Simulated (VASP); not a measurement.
The system is Al3Ga.

```
CELL_PARAMETERS angstrom
-4.00279 0.00000 -4.00279
0.00000 -4.00279 -4.00279
-4.00279 -4.00279 0.00000
ATOMIC_POSITIONS crystal
Al 0.49047 0.50631 0.00480
Al 0.00240 0.99527 0.50108
Al 0.50269 0.99563 0.50338
Al 0.99860 0.50120 0.99869
Al 0.00421 0.50152 0.49722
Al 0.50224 0.99915 0.00213
Ga 0.49758 0.50272 0.49424
Ga 0.00181 0.99821 0.99845
```

The cell comes from a database or a generator and needn't be the stable form of this composition.

The cell isn't the ideal one: all atoms moved at random, sigma 0.02 Å a component.

```yaml
Program: VASP 6.6.1
Task: relaxation of cell and atoms
Functional: PBE
Potentials_or_basis: VASP PAW PBE potentials, release 64 (Al, Ga_d)
Cutoff: 600 eV
k_mesh: 6 × 6 × 6
Occupations: methfessel-paxton, width 0.1 eV
Spin: no spin polarisation
```

At the start: pressure 4.0 GPa; volume 16.03 Å³/atom.

Where does the relaxation end?

Over 12 steps the energy falls by 12.3 meV/atom and the volume is 16.87 Å³/atom (+5.2 %); space group Pm-3m (No. 221, to 0.05 Å).

Step by step:
```csv
step,energy change (eV),largest force (eV/Å),pressure (GPa),volume (Å³)
1,0.0000,0.3365,4.04,128.27
2,-0.0918,0.1427,-0.47,135.93
3,-0.0924,0.1557,-0.15,135.30
4,-0.0924,0.1526,-0.27,135.44
5,-0.0956,0.0962,-0.14,135.25
6,-0.0972,0.0436,-0.01,134.97
7,-0.0972,0.0430,-0.02,134.99
8,-0.0976,0.0337,0.01,134.92
9,-0.0981,0.0264,0.08,134.78
10,-0.0976,0.0485,0.22,134.50
11,-0.0981,0.0281,0.09,134.71
12,-0.0984,0.0167,0.00,134.93
```

Final structure:
```
Al Ga
1.0
    -4.07086   -0.00050   -4.07091
    -0.00008   -4.07128   -4.07133
    -4.07097   -4.07096   -0.00039
Al Ga
6 2
Direct
  0.49846 0.50083 0.00053
  0.00116 0.99891 0.50006
  0.50101 0.99969 0.50062
  0.99925 0.50029 0.99969
  0.99955 0.49917 0.50022
  0.50063 0.00092 0.99984
  0.50027 0.49954 0.49935
  0.99968 0.00066 0.99971
```

Cost: the PBE cell relaxation behind this (8 atoms in its input) took 45 min of wall time on one MPI rank of Intel Xeon Platinum 8559C (Emerald Rapids). The command was `mpirun -np 1 vasp_std > vasp.out`. The host was shared, so the time is rough.
